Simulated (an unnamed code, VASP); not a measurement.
# B (Boron): VASP beside the unnamed code, part 2 of 2

Aim: how closely do two programs agree when they are given the same cell, functional and k mesh? The structure shown comes from an earlier run, which isn't shown and may have moved the atoms alone.

VASP 6.6.1 and the unnamed code.

So far: Set-up; the unnamed code: elastic constants, PBEsol.

### Step 3. VASP: elastic constants, PBEsol

Level of this step: PBEsol; plane waves and PAW (B) (VASP).

The same cell, functional, mesh and smearing now go to VASP, with its own data sets.

Lines of VASP's logs that name or quote its potential files are left out.

The input, INCAR:

```
SYSTEM = B
PREC = Accurate
ENCUT = 500
EDIFF = 1E-08
NELM = 120
ISMEAR = 0
SIGMA = 0.02
LREAL = .FALSE.
ALGO = Normal
GGA = PS
NBANDS = 30
LORBIT = 11
LWAVE = .FALSE.
LCHARG = .FALSE.
ISIF = 3
IBRION = 6
NFREE = 2
POTIM = 0.015
NSW = 1
LASPH = .TRUE.
GGA_COMPAT = .FALSE.
EFERMI = MIDGAP
KPAR = 2
```

The input, POSCAR:

```
B
1.0
    2.4381185685      1.4076484118      4.1664216444
   -2.4381185685      1.4076484118      4.1664216444
    0.0000000000     -2.8152968237      4.1664216444
B
12
Direct
    0.0106143528      0.6538287990      0.0106143528
    0.0106143528      0.0106143528      0.6538287990
    0.6538287990      0.0106143528      0.0106143528
    0.9893856472      0.3461712010      0.9893856472
    0.3461712010      0.9893856472      0.9893856472
    0.9893856472      0.9893856472      0.3461712010
    0.2215950928      0.6297914677      0.2215950928
    0.2215950928      0.2215950928      0.6297914677
    0.6297914677      0.2215950928      0.2215950928
    0.7784049072      0.3702085323      0.7784049072
    0.3702085323      0.7784049072      0.7784049072
    0.7784049072      0.7784049072      0.3702085323
```

The input, KPOINTS:

```
Automatic mesh
0
Gamma
6 6 6
0 0 0
```

PAW data sets: B (PBE family, release 64).

The run is started by

```sh
> mpirun -np 2 vasp_std
```

Numbers of over 12 decimals in the logs are rounded to 6 here.

What it wrote:

```text
[banner, memory and clock lines left out]
running    2 mpi-ranks, on    1 nodes
 distrk:  each k-point on    1 cores,    2 groups
 distr:  one band on    1 cores,    1 groups

 POSCAR found type information on POSCAR B
 POSCAR found :  1 types and      12 ions
|                                                                             |
|               ----> ADVICE to this user running VASP <----                  |
|                                                                             |
|     You enforced a specific xc type in the INCAR file but a different       |
|     [... a line on the potential file left out ...]
|     I HOPE YOU KNOW WHAT YOU ARE DOING!                                     |
|                                                                             |

 LDA part: xc-table for (Slater+PW92), standard interpolation
 POSCAR, INCAR and KPOINTS ok, starting setup
 FFT: planning ... GRIDC
 FFT: planning ... GRID_SOFT
 FFT: planning ... GRID
 WAVECAR not read
 entering main loop
       N       E                     dE             d eps       ncg     rms          rms(c)
DAV:   1     0.664809610749E+02    0.66481E+02   -0.16289E+04  1920   0.107E+03
DAV:   2    -0.836635809198E+02   -0.15014E+03   -0.14221E+03  2454   0.215E+02
DAV:   3    -0.891044886053E+02   -0.54409E+01   -0.54000E+01  2560   0.364E+01
DAV:   4    -0.891408876699E+02   -0.36399E-01   -0.36369E-01  2536   0.315E+00
DAV:   5    -0.891412379649E+02   -0.35029E-03   -0.35026E-03  2512   0.299E-01    0.113E+01
DAV:   6    -0.853299624684E+02    0.38113E+01   -0.43807E+00  2172   0.105E+01    0.619E+00
DAV:   7    -0.845075281535E+02    0.82243E+00   -0.21249E+00  2382   0.698E+00    0.202E+00
DAV:   8    -0.844708545144E+02    0.36674E-01   -0.28338E-01  2294   0.273E+00    0.464E-01
DAV:   9    -0.844703555077E+02    0.49901E-03   -0.26599E-02  2316   0.895E-01    0.159E-01
DAV:  10    -0.844701243298E+02    0.23118E-03   -0.37888E-03  2296   0.343E-01    0.429E-02
DAV:  11    -0.844701388415E+02   -0.14512E-04   -0.24032E-04  2352   0.861E-02    0.163E-02
DAV:  12    -0.844701244435E+02    0.14398E-04   -0.47742E-05  2436   0.379E-02    0.567E-03
DAV:  13    -0.844701274765E+02   -0.30330E-05   -0.10994E-05  2330   0.161E-02    0.195E-03
DAV:  14    -0.844701276289E+02   -0.15230E-06   -0.56411E-07  2476   0.383E-03    0.919E-04
DAV:  15    -0.844701276654E+02   -0.36498E-07   -0.14590E-07  2316   0.202E-03    0.273E-04
DAV:  16    -0.844701276821E+02   -0.16727E-07   -0.11627E-08  1658   0.598E-04    0.688E-05
DAV:  17    -0.844701276885E+02   -0.64520E-08   -0.99344E-10  1476   0.183E-04
   1 F= -.84470128E+02 E0= -.84470128E+02  d E =0.000000E+00
[... from here on, the cycles between the ionic steps are left out ...]
   2 F= -.84438274E+02 E0= -.84438274E+02  d E =0.000000E+00
  13 F= -.84453661E+02 E0= -.84453661E+02  d E =0.000000E+00
  14 F= -.84467574E+02 E0= -.84467574E+02  d E =0.000000E+00
  15 F= -.84467018E+02 E0= -.84467018E+02  d E =0.000000E+00
  16 F= -.84466575E+02 E0= -.84466575E+02  d E =0.000000E+00
  17 F= -.84467001E+02 E0= -.84467001E+02  d E =0.000000E+00
  18 F= -.84468192E+02 E0= -.84468192E+02  d E =0.000000E+00
  19 F= -.84467439E+02 E0= -.84467439E+02  d E =0.000000E+00
  20 F= -.84468297E+02 E0= -.84468297E+02  d E =0.000000E+00
 Finite differences progress:
  Degree of freedom:  10/ 10
  Displacement:        1/  2
  Total:              19/ 20
 bond charge predicted
       N       E                     dE             d eps       ncg     rms          rms(c)
DAV:   1    -0.844691757394E+02   -0.87828E-03   -0.56385E-01  4182   0.392E+00    0.205E-01
DAV:   2    -0.844683530276E+02    0.82271E-03   -0.79732E-03  5248   0.496E-01    0.106E-01
DAV:   3    -0.844680530161E+02    0.30001E-03   -0.10635E-03  5284   0.175E-01    0.269E-02
DAV:   4    -0.844680510096E+02    0.20064E-05   -0.18024E-04  5040   0.715E-02    0.131E-02
DAV:   5    -0.844680500347E+02    0.97490E-06   -0.10129E-05  5072   0.180E-02    0.351E-03
DAV:   6    -0.844680500777E+02   -0.42981E-07   -0.12113E-06  5202   0.581E-03    0.136E-03
DAV:   7    -0.844680500973E+02   -0.19653E-07   -0.74879E-08  5048   0.145E-03    0.416E-04
DAV:   8    -0.844680500981E+02   -0.72441E-09   -0.12060E-08  3242   0.607E-04
  21 F= -.84468050E+02 E0= -.84468050E+02  d E =0.000000E+00
 Finite differences progress:
  Degree of freedom:  10/ 10
  Displacement:        2/  2
  Total:              20/ 20
```

Parts of OUTCAR (step 3):

```text
ion  position               nearest neighbor table
   1  0.011  0.654  0.011-   4 1.67   2 1.74   3 1.74   7 1.79  11 1.79  12 1.79
   2  0.011  0.011  0.654-   6 1.67   3 1.74   1 1.74   8 1.79  10 1.79  11 1.79
   3  0.654  0.011  0.011-   5 1.67   2 1.74   1 1.74   9 1.79  10 1.79  12 1.79
   4  0.989  0.346  0.989-   1 1.67   6 1.74   5 1.74  10 1.79   9 1.79   8 1.79
   5  0.346  0.989  0.989-   3 1.67   6 1.74   4 1.74  11 1.79   7 1.79   8 1.79
   6  0.989  0.989  0.346-   2 1.67   4 1.74   5 1.74  12 1.79   9 1.79   7 1.79
   7  0.222  0.630  0.222-  12 1.77  11 1.77   1 1.79   5 1.79   6 1.79   8 1.99   9 1.99
   8  0.222  0.222  0.630-  10 1.77  11 1.77   2 1.79   4 1.79   5 1.79   7 1.99   9 1.99
   9  0.630  0.222  0.222-  12 1.77  10 1.77   3 1.79   4 1.79   6 1.79   8 1.99   7 1.99
  10  0.778  0.370  0.778-   8 1.77   9 1.77   4 1.79   3 1.79   2 1.79  12 1.99  11 1.99
  11  0.370  0.778  0.778-   8 1.77   7 1.77   5 1.79   1 1.79   2 1.79  12 1.99  10 1.99
  12  0.778  0.778  0.370-   7 1.77   9 1.77   6 1.79   3 1.79   1 1.79  10 1.99  11 1.99

  LATTYP: Found a trigonal (rhomboedric) cell.
 ALAT       =     5.0284158066
 COS(alpha) =     0.5298057932

 Subroutine GETGRP returns: Found 12 space group operations
 (whereof 12 operations were pure point group operations)

The static configuration has the point symmetry D_3d.

 Found     32 irreducible k-points:

   k-points           NKPTS =     32   k-points in BZ     NKDIM =     32   number of bands    NBANDS=     30

   dimension x,y,z NGX =    40 NGY =   40 NGZ =   40
   dimension x,y,z NGXF=    80 NGYF=   80 NGZF=   80

   ENCUT  =  500.0 eV  36.75 Ry    6.06 a.u.   9.17  9.17  9.17*2*pi/ulx,y,z

   NELECT =      36.0000    total number of electrons

 k-points in reciprocal lattice and weights: Automatic mesh
   0.00000000  0.00000000  0.00000000       0.005
   0.16666667 -0.00000000 -0.00000000       0.028
   0.33333333 -0.00000000  0.00000000       0.028
   0.50000000 -0.00000000 -0.00000000       0.014
   0.16666667  0.16666667 -0.00000000       0.028
   0.33333333  0.16666667  0.00000000       0.056
   0.50000000  0.16666667  0.00000000       0.056
  -0.33333333  0.16666667 -0.00000000       0.056
  -0.16666667  0.16666667  0.00000000       0.028
[...]
-0.33333333  0.50000000  0.33333333       0.028
   0.50000000  0.50000000  0.50000000       0.005

 average (electrostatic) potential at core
       1 -25.4087       2 -25.4119       3 -25.4119       4 -25.4108       5 -25.4146
       6 -25.4146       7 -26.8789       8 -26.8801       9 -26.8801      10 -26.8832
      11 -26.8829      12 -26.8829

 E-fermi :   6.7101

 k-point     1 :       0.0000    0.0000    0.0000
  band No.  band energies     occupation
    ...
     14       1.4795      2.00000
     15       4.5688      2.00000
     16       5.1864      2.00000
     17       5.1868      2.00000
     18       5.6715      2.00000
     19       7.3873      0.00000
     20      10.5871      0.00000
     21      10.5911      0.00000
     22      10.7205      0.00000
     23      10.7325      0.00000
    ...

 k-point     2 :       0.1667   -0.0000   -0.0000
  band No.  band energies     occupation
    ...
     14       2.2284      2.00000
     15       4.2768      2.00000
     16       4.6866      2.00000
     17       4.7829      2.00000
     18       5.3365      2.00000
     19       7.6514      0.00000
     20       9.4986      0.00000
     21      10.0116      0.00000
     22      11.3246      0.00000
     23      11.7874      0.00000
    ...

 k-point     3 :       0.3333   -0.0000    0.0000
  band No.  band energies     occupation
    ...
     14       2.8065      2.00000
     15       3.4798      2.00000
     16       3.6171      2.00000
     17       3.9411      2.00000
     18       5.4116      2.00000
     19       8.0385      0.00000
     20       9.6342      0.00000
     21       9.8910      0.00000
     22      10.3814      0.00000
[...]
1.568233 -0.905420  9.686691    -0.252615    0.145848    0.285133
     -1.568233 -0.905420  9.686691     0.252615    0.145848    0.285133
      0.000000  1.810840  9.686691    -0.000000   -0.291695    0.285133
     -0.995231  0.574597  4.470494     0.013499   -0.007794   -0.006074
      0.000000 -1.149194  4.470494     0.000000    0.015587   -0.006074
      0.995231  0.574597  4.470494    -0.013499   -0.007794   -0.006074
      0.995231 -0.574597  8.028771    -0.013499    0.007794    0.006074
     -0.995231 -0.574597  8.028771     0.013499    0.007794    0.006074
      0.000000  1.149194  8.028771     0.000000   -0.015587    0.006074

   2 f  =   33.853686 THz   212.708980 2PiTHz 1129.237402 cm-1   140.007531 meV
             X         Y         Z           dx          dy          dz
     -1.568233  0.905420  2.812574    -0.155825    0.017507    0.242777
      0.000000 -1.810840  2.812574    -0.000001    0.287408   -0.485561
      1.568233  0.905420  2.812574     0.155829    0.017509    0.242784
      1.568233 -0.905420  9.686691     0.155825   -0.017507   -0.242777
     -1.568233 -0.905420  9.686691    -0.155829   -0.017509   -0.242784
      0.000000  1.810840  9.686691     0.000001   -0.287408    0.485561
     -0.995231  0.574597  4.470494     0.027095    0.023636   -0.043659
      0.000000 -1.149194  4.470494     0.000000   -0.023295    0.087319
      0.995231  0.574597  4.470494    -0.027095    0.023636   -0.043660
      0.995231 -0.574597  8.028771    -0.027095   -0.023636    0.043659
     -0.995231 -0.574597  8.028771     0.027095   -0.023636    0.043660
      0.000000  1.149194  8.028771    -0.000000    0.023295   -0.087319

   3 f  =   33.853686 THz   212.708980 2PiTHz 1129.237402 cm-1   140.007531 meV
             X         Y         Z           dx          dy          dz
     -1.568233  0.905420  2.812574     0.197443   -0.155827   -0.420510
      0.000000 -1.810840  2.812574    -0.072459   -0.000003    0.000004
      1.568233  0.905420  2.812574     0.197440    0.155827    0.420506
      1.568233 -0.905420  9.686691    -0.197443    0.155827    0.420510
     -1.568233 -0.905420  9.686691    -0.197440   -0.155827   -0.420506
      0.000000  1.810840  9.686691     0.072459    0.000003   -0.000004
     -0.995231  0.574597  4.470494    -0.007651    0.027095    0.075621
      0.000000 -1.149194  4.470494     0.039279    0.000000   -0.000001
      0.995231  0.574597  4.470494    -0.007651   -0.027095   -0.075620
      0.995231 -0.574597  8.028771     0.007651   -0.027095   -0.075621
     -0.995231 -0.574597  8.028771     0.007651    0.027095    0.075620
      0.000000  1.149194  8.028771    -0.039279   -0.000000    0.000001

   4 f  =   28.303591 THz   177.836707 2PiTHz  944.106173 cm-1   117.054194 meV
             X         Y         Z           dx          dy          dz
     -1.568233  0.905420  2.812574     0.158906   -0.091744    0.172501
      0.000000 -1.810840  2.812574     0.000000    0.183489    0.172501
      1.568233  0.905420  2.812574    -0.158906   -0.091744    0.172501
      1.568233 -0.905420  9.686691    -0.158906    0.091744   -0.172501
     -1.568233 -0.905420  9.686691     0.158906    0.091744   -0.172501
      0.000000  1.810840  9.686691    -0.000000   -0.183489   -0.172501
     -0.995231  0.574597  4.470494    -0.268886    0.155241   -0.082721
      0.000000 -1.149194  4.470494     0.000000   -0.310482   -0.082721
      0.995231  0.574597  4.470494     0.268886    0.155241   -0.082721
      0.995231 -0.574597  8.028771     0.268886   -0.155241    0.082721
     -0.995231 -0.574597  8.028771    -0.268886   -0.155241    0.082721
      0.000000  1.149194  8.028771     0.000000    0.310482    0.082721

   5 f  =   28.276071 THz   177.663791 2PiTHz  943.188188 cm-1   116.940379 meV
             X         Y         Z           dx          dy          dz
     -1.568233  0.905420  2.812574     0.347707   -0.200749   -0.009941
      0.000000 -1.810840  2.812574    -0.000000    0.401498   -0.009941
      1.568233  0.905420  2.812574    -0.347707   -0.200749   -0.009941
      1.568233 -0.905420  9.686691     0.347707   -0.200749   -0.009941
     -1.568233 -0.905420  9.686691    -0.347707   -0.200749   -0.009941
      0.000000  1.810840  9.686691     0.000000    0.401498   -0.009941
     -0.995231  0.574597  4.470494    -0.062861    0.036293    0.009938
      0.000000 -1.149194  4.470494     0.000000   -0.072585    0.009938
      0.995231  0.574597  4.470494     0.062861    0.036293    0.009938
      0.995231 -0.574597  8.028771    -0.062861    0.036293    0.009938
     -0.995231 -0.574597  8.028771     0.062861    0.036293    0.009938
      0.000000  1.149194  8.028771    -0.000000   -0.072585    0.009938

   6 f  =   26.547738 THz   166.804357 2PiTHz  885.537221 cm-1   109.792573 meV
             X         Y         Z           dx          dy          dz
     -1.568233  0.905420  2.812574     0.091478   -0.260668    0.147443
      0.000000 -1.810840  2.812574    -0.360012    0.000000    0.000000
      1.568233  0.905420  2.812574     0.091478    0.260667   -0.147443
      1.568233 -0.905420  9.686691    -0.091478    0.260668   -0.147443
     -1.568233 -0.905420  9.686691    -0.091478   -0.260667    0.147443
      0.000000  1.810840  9.686691     0.360012   -0.000000   -0.000000
     -0.995231  0.574597  4.470494    -0.219097   -0.021430   -0.076517
      0.000000 -1.149194  4.470494    -0.256215   -0.000000   -0.000000
      0.995231  0.574597  4.470494    -0.219097    0.021430    0.076517
      0.995231 -0.574597  8.028771     0.219097    0.021430    0.076517
     -0.995231 -0.574597  8.028771     0.219097   -0.021430   -0.076517
      0.000000  1.149194  8.028771     0.256215    0.000000    0.000000

   7 f  =   26.547738 THz   166.804357 2PiTHz  885.537221 cm-1   109.792573 meV
             X         Y         Z           dx          dy          dz
     -1.568233  0.905420  2.812574    -0.260668   -0.209515   -0.085126
      0.000000 -1.810840  2.812574     0.000000    0.241974    0.170252
      1.568233  0.905420  2.812574     0.260667   -0.209515   -0.085126
      1.568233 -0.905420  9.686691     0.260668    0.209515    0.085126
     -1.568233 -0.905420  9.686691    -0.260667    0.209515    0.085126
      0.000000  1.810840  9.686691    -0.000000   -0.241974   -0.170252
     -0.995231  0.574597  4.470494    -0.021430   -0.243843    0.044177
      0.000000 -1.149194  4.470494     0.000000   -0.206724   -0.088354
      0.995231  0.574597  4.470494     0.021430   -0.243843    0.044177
      0.995231 -0.574597  8.028771     0.021430    0.243843   -0.044177
     -0.995231 -0.574597  8.028771    -0.021430    0.243843   -0.044177
      0.000000  1.149194  8.028771    -0.000000    0.206724    0.088354

   8 f  =   24.844802 THz   156.104497 2PiTHz  828.733402 cm-1   102.749800 meV
             X         Y         Z           dx          dy          dz
     -1.568233  0.905420  2.812574     0.048666   -0.028097    0.225198
      0.000000 -1.810840  2.812574     0.000000    0.056194    0.225198
      1.568233  0.905420  2.812574    -0.048666   -0.028097    0.225198
      1.568233 -0.905420  9.686691     0.048666   -0.028097    0.225198
     -1.568233 -0.905420  9.686691    -0.048666   -0.028097    0.225198
      0.000000  1.810840  9.686691     0.000000    0.056194    0.225198
     -0.995231  0.574597  4.470494     0.215777   -0.124579   -0.225201
      0.000000 -1.149194  4.470494     0.000000    0.249158   -0.225201
      0.995231  0.574597  4.470494    -0.215777   -0.124579   -0.225201
    [... 421 further lines ...]
     -0.995231 -0.574597  8.028771    -0.288227   -0.016585    0.000019
      0.000000  1.149194  8.028771    -0.288138   -0.016540   -0.000001

 ELASTIC MODULI CONTR FROM IONIC RELAXATION (kBar)
 Direction    XX          YY          ZZ          XY          YZ          ZX
 --------------------------------------------------------------------------------
 XX       -1316.3006    234.0337     85.9065      0.0000    133.0930     -0.0000
 YY         234.0337  -1316.3006     85.9065      0.0000   -133.0930     -0.0000
 ZZ          85.9065     85.9065   -414.0758      0.0000      0.0000     -0.0000
 XY           0.0000     -0.0000      0.0000   -775.1671      0.0000    133.0930
 YZ         133.0930   -133.0930      0.0000     -0.0000   -671.9785      0.0000
 ZX          -0.0000     -0.0000     -0.0000    133.0930      0.0000   -671.9785
 --------------------------------------------------------------------------------

 TOTAL ELASTIC MODULI (kBar)
 Direction    XX          YY          ZZ          XY          YZ          ZX
 --------------------------------------------------------------------------------
 XX        4720.9096   1132.9209    470.6066      0.0000    250.8763     -0.0000
 YY        1132.9209   4720.9096    470.6066      0.0000   -250.8763     -0.0000
 ZZ         470.6066    470.6066   6126.2260      0.0000     -0.0000     -0.0000
 XY           0.0000     -0.0000      0.0000   1793.9944      0.0000    250.8763
 YZ         250.8763   -250.8763     -0.0000     -0.0000   2060.3808      0.0000
 ZX          -0.0000     -0.0000     -0.0000    250.8763      0.0000   2060.3806
 --------------------------------------------------------------------------------

 total charge
# of ion       s       p       d       tot
------------------------------------------
    1        0.706   1.408   0.000   2.115
    2        0.706   1.408   0.000   2.115
    3        0.706   1.408   0.000   2.115
    4        0.706   1.408   0.000   2.115
    5        0.706   1.408   0.000   2.115
    6        0.706   1.408   0.000   2.115
    7        0.657   1.301   0.000   1.958
    8        0.657   1.301   0.000   1.958
    9        0.657   1.301   0.000   1.958
   10        0.657   1.301   0.000   1.958
   11        0.657   1.301   0.000   1.958
   12        0.657   1.301   0.000   1.958
--------------------------------------------------
tot          8.181  16.255   0.000  24.436
```

The last energy, forces, stress and levels in OUTCAR belong to the last displaced cell, not to the cell of POSCAR.

Levels, forces or a CONTCAR printed for this step are those of its last displaced cell, not of the structure at rest.

### Step 4. Comparison

Known differences besides the potentials themselves: the cutoff is 420 eV in the unnamed code and 500 eV in VASP; the unnamed code makes its cores anew for this functional, VASP keeps those of its PBE data sets; VASP takes each elastic constant from one size of strain, the unnamed code from those that its log lists. Total energies have different zeros and are not compared.

Compared:

```tsv
quantity	unnamed code	VASP	difference
C11 (GPa)	471.4	472.1	-0.15 %
C22 (GPa)	471.4	472.1	-0.15 %
C33 (GPa)	611.5	612.6	-0.19 %
C12 (GPa)	113.1	113.3	-0.19 %
C13 (GPa)	46.9	47.1	-0.36 %
C23 (GPa)	46.9	47.1	-0.36 %
C44 (GPa)	206.0	206.0	-0.02 %
C55 (GPa)	206.0	206.0	-0.02 %
C66 (GPa)	179.2	179.4	-0.13 %
```

### Step 5. Summary of results

| Quantity | Value |
| --- | --- |
| difference in C13 (elastic constants, PBEsol) | -0.36 % |

The difference in C13 is -0.36 % (elastic constants, PBEsol), within the 5 % picked in this series as the mark of a large difference. Such differences can come from data sets, numerical settings and the points named under the comparisons, not from the functional's error against experiment.

[Lines on the potential files, build, host, timing and source positions are cut from VASP's logs without a mark.]

[Logs are printed without paths, hosts, clocks, repeated set-up lines and the standing remarks that a program may print on its own settings, such as how far it seeks lower states.]

[Hosts, paths, dates, database ids (printed as entryN), source tags and the programs' standing remarks are cut or masked in the printed files.]

[VASP runs that did not converge can be left out without a line of their own.]
